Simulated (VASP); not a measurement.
# MnAu (Pm-3m) in VASP: further runs, part 6 of 8

VASP 6.6.1. The steps go on from the part before.

### 74 Equation of state, LDA, collinear spin, ferromagnetic start, 16.01 Å³/atom

Input file INCAR:

```
SYSTEM = MnAu
PREC = Accurate ; ENCUT = 300
EDIFF = 1E-6 ; ISMEAR = -1
SIGMA = 0.15 ; LREAL = .FALSE.
LASPH = .TRUE. ; NELM = 100
ALGO = Normal ; ISIF = 2
LWAVE = .FALSE. ; LCHARG = .FALSE.
ISPIN = 2 ; MAGMOM = 0 4
LORBIT = 11 ; LMAXMIX = 4
ADDGRID = .FALSE.
```

Input file KPOINTS:

```
Automatic mesh
0
G
  15 15 15
  0 0 0
```

Input file POSCAR:

```
MnAu
1.0
    3.1753542579      0.0000000000      0.0000000000
    0.0000000000      3.1753542579      0.0000000000
    0.0000000000      0.0000000000      3.1753542579
Au Mn
1 1
Direct
    0.0000000000      0.0000000000      0.0000000000
    0.5000000000      0.5000000000      0.5000000000
```

The run is started by

```sh
$ cat potpaw_LDA.64/Au/POTCAR potpaw_LDA.64/Mn_pv/POTCAR > POTCAR
$ mpirun -np 1 vasp_std > vasp.out
```

Wall time 46 s (1 thread of Intel Xeon Platinum 8259CL at 2.50GHz (Skylake/Cascade Lake), shared host); peak memory 0.15 GiB.

These settings aren't checked as converged: the numbers below hold their error.

Results:

```
Free energy                                           : -13.9500 eV
Band gap on the k mesh                                : none (metal or under the smearing width)
Net moment                                            : 3.90 μB per cell
Site moments                                          : Au +0.09; Mn +3.65 μB
Valence electrons inside the program's atomic spheres : Au 9.74; Mn 11.47
```

Caveat: the cutoff is under 1.25 times the usual one of these potentials, so pressure, stress and relaxed cells hold a basis-set (Pulay) error.

### 75 Equation of state, LDA, collinear spin, ferromagnetic start, 17.00 Å³/atom

INCAR is that of step 74.

KPOINTS is that of step 74.

Input file POSCAR:

```
MnAu
1.0
    3.2395201165      0.0000000000      0.0000000000
    0.0000000000      3.2395201165      0.0000000000
    0.0000000000      0.0000000000      3.2395201165
Au Mn
1 1
Direct
    0.0000000000      0.0000000000      0.0000000000
    0.5000000000      0.5000000000      0.5000000000
```

Potentials or basis: VASP PAW LDA potentials, release 64 (Au, Mn_pv).

The run is started by

```sh
$ cat potpaw_LDA.64/Au/POTCAR potpaw_LDA.64/Mn_pv/POTCAR > POTCAR
$ mpirun -np 1 vasp_std > vasp.out
```

It took 51 s on 1 thread of Intel Xeon Platinum 8259CL at 2.50GHz (Skylake/Cascade Lake), shared host; peak memory 0.16 GiB.

The run converged, but some of its settings lie outside the range that counts as converged, so its numbers aren't taken as properties of the crystal.

What came out:

```
Free energy                                           : -13.8085 eV
Band gap on the k mesh                                : none (metal or under the smearing width)
Net moment                                            : 4.02 μB per cell
Site moments                                          : Au +0.07; Mn +3.76 μB
Valence electrons inside the program's atomic spheres : Au 9.68; Mn 11.41
```

Caveat: the cutoff is under 1.25 times the usual one of these potentials, so pressure, stress and relaxed cells hold a basis-set (Pulay) error.

### 76 Equation of state, LDA, collinear spin, ferromagnetic start, 16.01 Å³/atom

Changes to INCAR since step 75:

```diff
@@ -1,3 +1,3 @@
 SYSTEM = MnAu
-PREC = Accurate ; ENCUT = 300
+PREC = Accurate ; ENCUT = 400
 EDIFF = 1E-6 ; ISMEAR = -1
```

Input file KPOINTS:

```
Automatic mesh
0
G
  13 13 13
  0 0 0
```

Input file POSCAR:

```
MnAu
1.0
    3.1753542579      0.0000000000      0.0000000000
    0.0000000000      3.1753542579      0.0000000000
    0.0000000000      0.0000000000      3.1753542579
Au Mn
1 1
Direct
    0.0000000000      0.0000000000      0.0000000000
    0.5000000000      0.5000000000      0.5000000000
```

The run is started by

```sh
$ cat potpaw_LDA.64/Au/POTCAR potpaw_LDA.64/Mn_pv/POTCAR > POTCAR
$ mpirun -np 1 vasp_std > vasp.out
```

Run time: 49 s. Hardware: 1 thread of Intel Xeon Platinum 8259CL at 2.50GHz (Skylake/Cascade Lake), shared host; peak memory 0.17 GiB.

The run converged, but some of its settings lie outside the range that counts as converged, so its numbers aren't taken as properties of the crystal.

What came out:

```
Free energy                                           : -13.9333 eV
Pressure                                              : -9.2 GPa
Band gap on the k mesh                                : none (metal or under the smearing width)
Net moment                                            : 3.90 μB per cell
Site moments                                          : Au +0.09; Mn +3.65 μB
Valence electrons inside the program's atomic spheres : Au 9.74; Mn 11.48
```

### 77 Equation of state, LDA, collinear spin, ferromagnetic start, 17.00 Å³/atom

INCAR is that of step 76.

KPOINTS is that of step 76.

Input file POSCAR:

```
MnAu
1.0
    3.2395201165      0.0000000000      0.0000000000
    0.0000000000      3.2395201165      0.0000000000
    0.0000000000      0.0000000000      3.2395201165
Au Mn
1 1
Direct
    0.0000000000      0.0000000000      0.0000000000
    0.5000000000      0.5000000000      0.5000000000
```

The run is started by

```sh
$ cat potpaw_LDA.64/Au/POTCAR potpaw_LDA.64/Mn_pv/POTCAR > POTCAR
$ mpirun -np 1 vasp_std > vasp.out
```

Run time: 48 s. Hardware: 1 thread of Intel Xeon Platinum 8259CL at 2.50GHz (Skylake/Cascade Lake), shared host; peak memory 0.18 GiB.

These settings aren't checked as converged: the numbers below hold their error.

Results:

```
Free energy                                           : -13.7918 eV
Pressure                                              : -14.7 GPa
Band gap on the k mesh                                : none (metal or under the smearing width)
Net moment                                            : 4.02 μB per cell
Site moments                                          : Au +0.07; Mn +3.76 μB
Valence electrons inside the program's atomic spheres : Au 9.68; Mn 11.41
```

### 78 Equation of state, LDA, collinear spin, ferromagnetic start, 16.01 Å³/atom

Changes to INCAR since step 77:

```diff
@@ -1,3 +1,3 @@
 SYSTEM = MnAu
-PREC = Accurate ; ENCUT = 400
+PREC = Accurate ; ENCUT = 450
 EDIFF = 1E-6 ; ISMEAR = -1
```

KPOINTS is that of step 77.

Input file POSCAR:

```
MnAu
1.0
    3.1753542579      0.0000000000      0.0000000000
    0.0000000000      3.1753542579      0.0000000000
    0.0000000000      0.0000000000      3.1753542579
Au Mn
1 1
Direct
    0.0000000000      0.0000000000      0.0000000000
    0.5000000000      0.5000000000      0.5000000000
```

Potentials or basis: VASP PAW LDA potentials, release 64 (Au, Mn_pv).

The run is started by

```sh
$ cat potpaw_LDA.64/Au/POTCAR potpaw_LDA.64/Mn_pv/POTCAR > POTCAR
$ mpirun -np 1 vasp_std > vasp.out
```

Run time: 56 s. Hardware: 1 thread of Intel Xeon Platinum 8259CL at 2.50GHz (Skylake/Cascade Lake), shared host; peak memory 0.19 GiB.

These settings aren't checked as converged: the numbers below hold their error.

What came out:

```yaml
Free_energy: -13.9329 eV
Pressure: -8.9 GPa
Band_gap_on_the_k_mesh: none (metal or under the smearing width)
Net_moment: 3.90 μB per cell
Site_moments: Au +0.09; Mn +3.65 μB
Valence_electrons_inside_the_program's_atomic_spheres: Au 9.74; Mn 11.48
```

### 79 Equation of state, LDA, collinear spin, ferromagnetic start, 17.00 Å³/atom

INCAR is that of step 78.

KPOINTS is that of step 78.

Input file POSCAR:

```
MnAu
1.0
    3.2395201165      0.0000000000      0.0000000000
    0.0000000000      3.2395201165      0.0000000000
    0.0000000000      0.0000000000      3.2395201165
Au Mn
1 1
Direct
    0.0000000000      0.0000000000      0.0000000000
    0.5000000000      0.5000000000      0.5000000000
```

The run is started by

```sh
$ cat potpaw_LDA.64/Au/POTCAR potpaw_LDA.64/Mn_pv/POTCAR > POTCAR
$ mpirun -np 1 vasp_std > vasp.out
```

Wall time 70 s (1 thread of Intel Xeon Platinum 8259CL at 2.50GHz (Skylake/Cascade Lake), shared host); peak memory 0.19 GiB.

These settings aren't checked as converged: the numbers below hold their error.

What came out:

| Property | Result |
| --- | --- |
| Free energy | -13.7914 eV |
| Pressure | -14.4 GPa |
| Band gap on the k mesh | none (metal or under the smearing width) |
| Net moment | 4.02 μB per cell |
| Site moments | Au +0.07; Mn +3.76 μB |
| Valence electrons inside the program's atomic spheres | Au 9.68; Mn 11.41 |

### 80 Equation of state, LDA, collinear spin, ferromagnetic start, 16.01 Å³/atom

Changes to INCAR since step 79:

```diff
@@ -1,3 +1,3 @@
 SYSTEM = MnAu
-PREC = Accurate ; ENCUT = 450
+PREC = Accurate ; ENCUT = 350
 EDIFF = 1E-6 ; ISMEAR = -1
```

Input file KPOINTS:

```
Automatic mesh
0
G
  15 15 15
  0 0 0
```

Input file POSCAR:

```
MnAu
1.0
    3.1753542579      0.0000000000      0.0000000000
    0.0000000000      3.1753542579      0.0000000000
    0.0000000000      0.0000000000      3.1753542579
Au Mn
1 1
Direct
    0.0000000000      0.0000000000      0.0000000000
    0.5000000000      0.5000000000      0.5000000000
```

The run is started by

```sh
$ cat potpaw_LDA.64/Au/POTCAR potpaw_LDA.64/Mn_pv/POTCAR > POTCAR
$ mpirun -np 1 vasp_std > vasp.out
```

Run time: 58 s. Hardware: 1 thread of Intel Xeon Platinum 8259CL at 2.50GHz (Skylake/Cascade Lake), shared host; peak memory 0.17 GiB.

These settings aren't checked as converged: the numbers below hold their error.

What came out:

- Free energy: -13.9386 eV
- Pressure: -9.2 GPa
- Band gap on the k mesh: none (metal or under the smearing width)
- Net moment: 3.90 μB per cell
- Site moments: Au +0.09; Mn +3.65 μB
- Valence electrons inside the program's atomic spheres: Au 9.74; Mn 11.47

### 81 Equation of state, LDA, collinear spin, ferromagnetic start, 17.00 Å³/atom

INCAR is that of step 80.

KPOINTS is that of step 80.

Input file POSCAR:

```
MnAu
1.0
    3.2395201165      0.0000000000      0.0000000000
    0.0000000000      3.2395201165      0.0000000000
    0.0000000000      0.0000000000      3.2395201165
Au Mn
1 1
Direct
    0.0000000000      0.0000000000      0.0000000000
    0.5000000000      0.5000000000      0.5000000000
```

Potentials or basis: VASP PAW LDA potentials, release 64 (Au, Mn_pv).

The run is started by

```sh
$ cat potpaw_LDA.64/Au/POTCAR potpaw_LDA.64/Mn_pv/POTCAR > POTCAR
$ mpirun -np 1 vasp_std > vasp.out
```

Run time: 55 s. Hardware: 1 thread of Intel Xeon Platinum 8259CL at 2.50GHz (Skylake/Cascade Lake), shared host; peak memory 0.17 GiB.

These settings aren't checked as converged: the numbers below hold their error.

What came out:

| Property | Result |
| --- | --- |
| Free energy | -13.7973 eV |
| Pressure | -14.7 GPa |
| Band gap on the k mesh | none (metal or under the smearing width) |
| Net moment | 4.02 μB per cell |
| Site moments | Au +0.07; Mn +3.76 μB |
| Valence electrons inside the program's atomic spheres | Au 9.68; Mn 11.41 |

### 82 Equation of state, LDA, collinear spin, ferromagnetic start, 16.01 Å³/atom

Changes to INCAR since step 81:

```diff
@@ -1,3 +1,3 @@
 SYSTEM = MnAu
-PREC = Accurate ; ENCUT = 350
+PREC = Accurate ; ENCUT = 700
 EDIFF = 1E-6 ; ISMEAR = -1
```

Input file KPOINTS:

```
Automatic mesh
0
G
  11 11 11
  0 0 0
```

Input file POSCAR:

```
MnAu
1.0
    3.1753542579      0.0000000000      0.0000000000
    0.0000000000      3.1753542579      0.0000000000
    0.0000000000      0.0000000000      3.1753542579
Au Mn
1 1
Direct
    0.0000000000      0.0000000000      0.0000000000
    0.5000000000      0.5000000000      0.5000000000
```

The run is started by

```sh
$ cat potpaw_LDA.64/Au/POTCAR potpaw_LDA.64/Mn_pv/POTCAR > POTCAR
$ mpirun -np 1 vasp_std > vasp.out
```

Run time: 70 s. Hardware: 1 thread of Intel Xeon Platinum 8259CL at 2.50GHz (Skylake/Cascade Lake), shared host; peak memory 0.21 GiB.

The run converged, but some of its settings lie outside the range that counts as converged, so its numbers aren't taken as properties of the crystal.

Results:

```
Free energy                                           : -13.9338 eV
Pressure                                              : -8.6 GPa
Band gap on the k mesh                                : none (metal or under the smearing width)
Net moment                                            : 3.90 μB per cell
Site moments                                          : Au +0.08; Mn +3.65 μB
Valence electrons inside the program's atomic spheres : Au 9.75; Mn 11.48
```

### 83 Equation of state, LDA, collinear spin, ferromagnetic start, 17.00 Å³/atom

INCAR is that of step 82.

KPOINTS is that of step 82.

Input file POSCAR:

```
MnAu
1.0
    3.2395201165      0.0000000000      0.0000000000
    0.0000000000      3.2395201165      0.0000000000
    0.0000000000      0.0000000000      3.2395201165
Au Mn
1 1
Direct
    0.0000000000      0.0000000000      0.0000000000
    0.5000000000      0.5000000000      0.5000000000
```

The run is started by

```sh
$ cat potpaw_LDA.64/Au/POTCAR potpaw_LDA.64/Mn_pv/POTCAR > POTCAR
$ mpirun -np 1 vasp_std > vasp.out
```

Run time: 86 s. Hardware: 1 thread of Intel Xeon Platinum 8259CL at 2.50GHz (Skylake/Cascade Lake), shared host; peak memory 0.21 GiB.

The run converged, but some of its settings lie outside the range that counts as converged, so its numbers aren't taken as properties of the crystal.

Results:

```
Free energy                                           : -13.7917 eV
Pressure                                              : -14.2 GPa
Band gap on the k mesh                                : none (metal or under the smearing width)
Net moment                                            : 4.01 μB per cell
Site moments                                          : Au +0.07; Mn +3.76 μB
Valence electrons inside the program's atomic spheres : Au 9.69; Mn 11.41
```

### 84 Equation of state, LDA, collinear spin, ferromagnetic start, 16.01 Å³/atom

Changes to INCAR since step 83:

```diff
@@ -1,3 +1,3 @@
 SYSTEM = MnAu
-PREC = Accurate ; ENCUT = 700
+PREC = Accurate ; ENCUT = 400
 EDIFF = 1E-6 ; ISMEAR = -1
```

Input file KPOINTS:

```
Automatic mesh
0
G
  15 15 15
  0 0 0
```

Input file POSCAR:

```
MnAu
1.0
    3.1753542579      0.0000000000      0.0000000000
    0.0000000000      3.1753542579      0.0000000000
    0.0000000000      0.0000000000      3.1753542579
Au Mn
1 1
Direct
    0.0000000000      0.0000000000      0.0000000000
    0.5000000000      0.5000000000      0.5000000000
```

Potentials or basis: VASP PAW LDA potentials, release 64 (Au, Mn_pv).

The run is started by

```sh
$ cat potpaw_LDA.64/Au/POTCAR potpaw_LDA.64/Mn_pv/POTCAR > POTCAR
$ mpirun -np 1 vasp_std > vasp.out
```

Run time: 91 s. Hardware: 1 thread of Intel Xeon Platinum 8259CL at 2.50GHz (Skylake/Cascade Lake), shared host; peak memory 0.19 GiB.

These settings aren't checked as converged: the numbers below hold their error.

What came out:

```
Free energy                                           : -13.9336 eV
Pressure                                              : -9.2 GPa
Band gap on the k mesh                                : none (metal or under the smearing width)
Net moment                                            : 3.90 μB per cell
Site moments                                          : Au +0.09; Mn +3.65 μB
Valence electrons inside the program's atomic spheres : Au 9.74; Mn 11.48
```

### 85 Equation of state, LDA, collinear spin, ferromagnetic start, 17.00 Å³/atom

INCAR is that of step 84.

KPOINTS is that of step 84.

Input file POSCAR:

```
MnAu
1.0
    3.2395201165      0.0000000000      0.0000000000
    0.0000000000      3.2395201165      0.0000000000
    0.0000000000      0.0000000000      3.2395201165
Au Mn
1 1
Direct
    0.0000000000      0.0000000000      0.0000000000
    0.5000000000      0.5000000000      0.5000000000
```

The run is started by

```sh
$ cat potpaw_LDA.64/Au/POTCAR potpaw_LDA.64/Mn_pv/POTCAR > POTCAR
$ mpirun -np 1 vasp_std > vasp.out
```

Run time: 91 s. Hardware: 1 thread of Intel Xeon Platinum 8259CL at 2.50GHz (Skylake/Cascade Lake), shared host; peak memory 0.2 GiB.

These settings aren't checked as converged: the numbers below hold their error.

Results:

| Property | Result |
| --- | --- |
| Free energy | -13.7923 eV |
| Pressure | -14.7 GPa |
| Band gap on the k mesh | none (metal or under the smearing width) |
| Net moment | 4.02 μB per cell |
| Site moments | Au +0.07; Mn +3.76 μB |
| Valence electrons inside the program's atomic spheres | Au 9.69; Mn 11.41 |

### 86 Equation of state, LDA, collinear spin, ferromagnetic start, 16.01 Å³/atom

Changes to INCAR since step 85:

```diff
@@ -1,3 +1,3 @@
 SYSTEM = MnAu
-PREC = Accurate ; ENCUT = 400
+PREC = Accurate ; ENCUT = 550
 EDIFF = 1E-6 ; ISMEAR = -1
```

Input file KPOINTS:

```
Automatic mesh
0
G
  13 13 13
  0 0 0
```

Input file POSCAR:

```
MnAu
1.0
    3.1753542579      0.0000000000      0.0000000000
    0.0000000000      3.1753542579      0.0000000000
    0.0000000000      0.0000000000      3.1753542579
Au Mn
1 1
Direct
    0.0000000000      0.0000000000      0.0000000000
    0.5000000000      0.5000000000      0.5000000000
```

The run is started by

```sh
$ cat potpaw_LDA.64/Au/POTCAR potpaw_LDA.64/Mn_pv/POTCAR > POTCAR
$ mpirun -np 1 vasp_std > vasp.out
```

It took 88 s on 1 thread of Intel Xeon Platinum 8259CL at 2.50GHz (Skylake/Cascade Lake), shared host; peak memory 0.2 GiB.

These settings aren't checked as converged: the numbers below hold their error.

Results:

```
Free energy                                           : -13.9332 eV
Pressure                                              : -8.6 GPa
Band gap on the k mesh                                : none (metal or under the smearing width)
Net moment                                            : 3.90 μB per cell
Site moments                                          : Au +0.09; Mn +3.65 μB
Valence electrons inside the program's atomic spheres : Au 9.75; Mn 11.48
```

### 87 Equation of state, LDA, collinear spin, ferromagnetic start, 17.00 Å³/atom

INCAR is that of step 86.

KPOINTS is that of step 86.

Input file POSCAR:

```
MnAu
1.0
    3.2395201165      0.0000000000      0.0000000000
    0.0000000000      3.2395201165      0.0000000000
    0.0000000000      0.0000000000      3.2395201165
Au Mn
1 1
Direct
    0.0000000000      0.0000000000      0.0000000000
    0.5000000000      0.5000000000      0.5000000000
```

Potentials or basis: VASP PAW LDA potentials, release 64 (Au, Mn_pv).

The run is started by

```sh
$ cat potpaw_LDA.64/Au/POTCAR potpaw_LDA.64/Mn_pv/POTCAR > POTCAR
$ mpirun -np 1 vasp_std > vasp.out
```

It took 2.3 min on 1 thread of Intel Xeon Platinum 8259CL at 2.50GHz (Skylake/Cascade Lake), shared host; peak memory 0.22 GiB.

The run converged, but some of its settings lie outside the range that counts as converged, so its numbers aren't taken as properties of the crystal.

Results:

- Free energy: -13.7916 eV
- Pressure: -14.1 GPa
- Band gap on the k mesh: none (metal or under the smearing width)
- Net moment: 4.02 μB per cell
- Site moments: Au +0.07; Mn +3.76 μB
- Valence electrons inside the program's atomic spheres: Au 9.69; Mn 11.41

### 88 Equation of state, LDA, collinear spin, ferromagnetic start, 16.01 Å³/atom

Changes to INCAR since step 87:

```diff
@@ -1,3 +1,3 @@
 SYSTEM = MnAu
-PREC = Accurate ; ENCUT = 550
+PREC = Accurate ; ENCUT = 450
 EDIFF = 1E-6 ; ISMEAR = -1
```

Input file KPOINTS:

```
Automatic mesh
0
G
  15 15 15
  0 0 0
```

Input file POSCAR:

```
MnAu
1.0
    3.1753542579      0.0000000000      0.0000000000
    0.0000000000      3.1753542579      0.0000000000
    0.0000000000      0.0000000000      3.1753542579
Au Mn
1 1
Direct
    0.0000000000      0.0000000000      0.0000000000
    0.5000000000      0.5000000000      0.5000000000
```

The run is started by

```sh
$ cat potpaw_LDA.64/Au/POTCAR potpaw_LDA.64/Mn_pv/POTCAR > POTCAR
$ mpirun -np 1 vasp_std > vasp.out
```

Run time: 75 s. Hardware: 1 thread of Intel Xeon Platinum 8259CL at 2.50GHz (Skylake/Cascade Lake), shared host; peak memory 0.2 GiB.

The run converged, but some of its settings lie outside the range that counts as converged, so its numbers aren't taken as properties of the crystal.

What came out:

```yaml
Free_energy: -13.9332 eV
Pressure: -8.8 GPa
Band_gap_on_the_k_mesh: none (metal or under the smearing width)
Net_moment: 3.90 μB per cell
Site_moments: Au +0.09; Mn +3.65 μB
Valence_electrons_inside_the_program's_atomic_spheres: Au 9.74; Mn 11.48
```

### 89 Equation of state, LDA, collinear spin, ferromagnetic start, 17.00 Å³/atom

INCAR is that of step 88.

KPOINTS is that of step 88.

Input file POSCAR:

```
MnAu
1.0
    3.2395201165      0.0000000000      0.0000000000
    0.0000000000      3.2395201165      0.0000000000
    0.0000000000      0.0000000000      3.2395201165
Au Mn
1 1
Direct
    0.0000000000      0.0000000000      0.0000000000
    0.5000000000      0.5000000000      0.5000000000
```

The run is started by

```sh
$ cat potpaw_LDA.64/Au/POTCAR potpaw_LDA.64/Mn_pv/POTCAR > POTCAR
$ mpirun -np 1 vasp_std > vasp.out
```

It took 2 min on 1 thread of Intel Xeon Platinum 8259CL at 2.50GHz (Skylake/Cascade Lake), shared host; peak memory 0.21 GiB.

These settings aren't checked as converged: the numbers below hold their error.

What came out:

```
Free energy                                           : -13.7919 eV
Pressure                                              : -14.4 GPa
Band gap on the k mesh                                : none (metal or under the smearing width)
Net moment                                            : 4.02 μB per cell
Site moments                                          : Au +0.07; Mn +3.76 μB
Valence electrons inside the program's atomic spheres : Au 9.68; Mn 11.41
```

(Part 6 of 8 ends here.)
